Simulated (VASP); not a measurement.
# SrCd2Sb2 (P-3m1) in VASP: a series of runs, part 2 of 2

VASP 6.6.1.

## 3. Single point, PBEsol

This run uses another cell than the first one, of 29.61 Å³/atom.

INCAR reads:

```
PREC = Accurate
ENCUT = 520
EDIFF = 1E-7
ISMEAR = 0
SIGMA = 0.1
LREAL = False
LASPH = True
NELM = 60
ALGO = Fast
ISIF = 2
LWAVE = False
LCHARG = False
GGA = PS
NBANDS = 30
```

KPOINTS reads:

```
regular mesh
0
Gamma
  12 12 6
```

POSCAR reads:

```
SrCd2Sb2
1.0
    4.7009661982      0.0000000000      0.0000000000
   -2.3504830991      4.0711561499      0.0000000000
    0.0000000000      0.0000000000      7.7346199349
Sr Cd Sb
1 2 2
Direct
    0.0000000000      0.0000000000      0.0000000000
    0.3333333333      0.6666666667      0.6317814952
    0.6666666667      0.3333333333      0.3682185048
    0.3333333333      0.6666666667      0.2493944469
    0.6666666667      0.3333333333      0.7506055531
```

Potentials or basis: VASP PAW PBE potentials, release 64 (Sr_sv, Cd, Sb).

Run with:

```console
cat potpaw_PBE.64/Sr_sv/POTCAR potpaw_PBE.64/Cd/POTCAR potpaw_PBE.64/Sb/POTCAR > POTCAR
mpirun -np 1 vasp_std > vasp.out
```

OUTCAR:

```text
PREC = Accurate
   ENCUT = 520
   EDIFF = 1E-7
   ISMEAR = 0
   LREAL = False
   LASPH = True
   NELM = 60
   ISIF = 2
   GGA = PS

 ion  position               nearest neighbor table
   1  0.000  0.000  0.000-   4 3.33   5 3.33   4 3.33   5 3.33   5 3.33   4 3.33   2 3.93   3 3.93
                             2 3.93   3 3.93   2 3.93   3 3.93
   2  0.333  0.667  0.632-   5 2.87   5 2.87   5 2.87   4 2.96   3 3.39   3 3.39   3 3.39   1 3.93
                             1 3.93   1 3.93
   3  0.667  0.333  0.368-   4 2.87   4 2.87   4 2.87   5 2.96   2 3.39   2 3.39   2 3.39   1 3.93
                             1 3.93   1 3.93
   4  0.333  0.667  0.249-   3 2.87   3 2.87   3 2.87   2 2.96   1 3.33   1 3.33   1 3.33
   5  0.667  0.333  0.751-   2 2.87   2 2.87   2 2.87   3 2.96   1 3.33   1 3.33   1 3.33

  LATTYP: Found a hexagonal cell.
 ALAT       =     4.7009661982
 C/A-ratio  =     1.6453255796

  Lattice vectors:

 A1 = (   4.7009661982,   0.0000000000,   0.0000000000)
 A2 = (  -2.3504830991,   4.0711561499,   0.0000000000)
 A3 = (   0.0000000000,   0.0000000000,   7.7346199349)

Analysis of symmetry for initial positions (statically):
=====================================================================
 Subroutine PRICEL returns:
 Original cell was already a primitive cell.

 Routine SETGRP: Setting up the symmetry group for a
 hexagonal supercell.

 Subroutine GETGRP returns: Found 12 space group operations
 (whereof 12 operations were pure point group operations)
 out of a pool of 24 trial point group operations.

The static configuration has the point symmetry D_3d.

Analysis of symmetry for dynamics (positions and initial velocities):
=====================================================================
 Subroutine PRICEL returns:
 Original cell was already a primitive cell.

 Routine SETGRP: Setting up the symmetry group for a
 hexagonal supercell.

 Subroutine GETGRP returns: Found 12 space group operations
 (whereof 12 operations were pure point group operations)
 out of a pool of 24 trial point group operations.

The dynamic configuration has the point symmetry D_3d.

[... 128 lines left out ...]
   LORBIT       =      0    0 simple, 1 ext, 2 COOP (PROOUT), +10 PAW based schemes
   GGA     = PS    functional components
   LHFCALC =     F    Hartree Fock is set to
   AEXX    =    0.0000 exact exchange contribution
   IVDW    =     0    specifies the selected vdW correction
   LEPSILON=     F    determine dielectric tensor
   LRPA    =     F    only Hartree local field effects (RPA)
 non-spin polarized calculation
 RMM-DIIS sequential band-by-band and
 Gauss-broadening in eV      SIGMA  =   0.10
  energy-cutoff  :      520.00
  volume of cell :      148.03
 maximum number of plane-waves:      4024
 NGX is ok and might be reduce to    36
   NGX = 17   NGY = 17   NGZ = 29

 number of electron      43.9999994 magnetization

 Free energy of the ion-electron system (eV)
  ---------------------------------------------------
  ext. energy  EPLUGINS =         0.00000000
  ---------------------------------------------------
  free energy    TOTEN  =       -15.87580110 eV

  energy without entropy =      -15.87505228  energy(sigma->0) =      -15.87542669

 E-fermi :   4.0314     XC(G=0):  -9.5371

 val. band max:        4.0275495724   @ k =   0.0000   0.0000   0.1667
 cond. band min:       4.0470904966   @ k =   0.0000   0.0000   0.3333
 fundamental gap:      0.0195409242
 Fermi energy:         4.0314251451

 k-point     1 :       0.0000    0.0000    0.0000
  band No.  band energies     occupation
      1     -31.6861      2.00000
      2     -13.7996      2.00000
      3     -13.7076      2.00000
      4     -13.7076      2.00000
      5      -6.3986      2.00000
      6      -5.9965      2.00000
[... 781 lines left out ...]
     29       7.5251      0.00000
     30       7.6661      0.00000

 [... further k-points ...]

------------------------ aborting loop because EDIFF is reached ----------------------------------------

  FORCE on cell =-STRESS in cart. coord.  units (eV):
  Direction    XX          YY          ZZ          XY          YZ          ZX
  --------------------------------------------------------------------------------------
  -------------------------------------------------------------------------------------
  Total        0.1775349      0.1775349      0.1896237     -0.0000000      0.0000000      0.0000000
  in kB        1.9215442      1.9215442      2.0523879     -0.0000000      0.0000000      0.0000000
  external PRESSURE =       1.9651587 kB  Pullay stress =       0.0000000 kB

 VOLUME and BASIS-vectors are now :
 -----------------------------------------------------------------------------
  energy-cutoff  :      520.00
  volume of cell :      148.03
      direct lattice vectors                 reciprocal lattice vectors
     4.700966198  0.000000000  0.000000000     0.212722227  0.122815235  0.000000000
    -2.350483099  4.071156150  0.000000000     0.000000000  0.245630470  0.000000000
     0.000000000  0.000000000  7.734619935     0.000000000  0.000000000  0.129288835

 POSITION                                       TOTAL-FORCE (eV/Angst)
 -----------------------------------------------------------------------------------
      0.00000      0.00000      0.00000        -0.000000      0.000000     -0.000000
     -0.00000      2.71410      4.88659         0.000000      0.000000      0.008022
      2.35048      1.35705      2.84803        -0.000000      0.000000     -0.008022
     -0.00000      2.71410      1.92897        -0.000000     -0.000000     -0.013243
      2.35048      1.35705      5.80565         0.000000      0.000000      0.013243
 -----------------------------------------------------------------------------------
    total drift:                                0.000000     -0.000000      0.000000

  FREE ENERGIE OF THE ION-ELECTRON SYSTEM (eV)
  ---------------------------------------------------
  free  energy   TOTEN  =       -15.8758011005 eV

  energy  without entropy=      -15.8750522766  energy(sigma->0) =      -15.87542669
```

OSZICAR:

```text
N       E                     dE             d eps       ncg     rms          rms(c)
DAV:   1     0.290424120394E+03    0.29042E+03   -0.19794E+04  6000   0.132E+03
DAV:   2    -0.191711153892E+00   -0.29062E+03   -0.28135E+03  6602   0.314E+02
DAV:   3    -0.162940387470E+02   -0.16102E+02   -0.15953E+02  7884   0.742E+01
[... 14 lines left out ...]
RMM:  18    -0.158758004108E+02   -0.51012E-06   -0.45013E-06  8046   0.483E-03    0.976E-04
RMM:  19    -0.158758006336E+02   -0.22276E-06   -0.24306E-06  6857   0.343E-03    0.137E-03
RMM:  20    -0.158758009534E+02   -0.31984E-06   -0.16452E-06  7570   0.399E-03    0.100E-03
RMM:  21    -0.158758010725E+02   -0.11908E-06   -0.95790E-07  5552   0.206E-03    0.941E-04
RMM:  22    -0.158758011005E+02   -0.27998E-07   -0.71105E-07  5249   0.167E-03
   1 F= -.15875801E+02 E0= -.15875427E+02  d E =-.748824E-03
```

Wall time 13 min (1 thread of Intel Xeon Platinum 8259CL at 2.50GHz (Skylake/Cascade Lake), shared host); peak memory 0.59 GiB.

What came out:

```yaml
Free_energy: -15.8758 eV
Pressure: 0.2 GPa
Largest_force: 0.013 eV/Å
Band_gap_on_the_k_mesh: zero (bands 22 and 23 overlap by 0.03 eV)
```

Forces in eV/Å, atoms in the order of the input:
```
Sr   0.000  0.000  0.000
Cd   0.000  0.000  0.008
Cd   0.000  0.000 -0.008
Sb   0.000  0.000 -0.013
Sb   0.000  0.000  0.013
```

Caveat: semilocal functionals underestimate gaps, and a narrow one can read as zero; the PAW data sets were made with another functional, which shifts forces and pressure a little; spin-orbit coupling is left out, which moves the levels of the heavy elements.
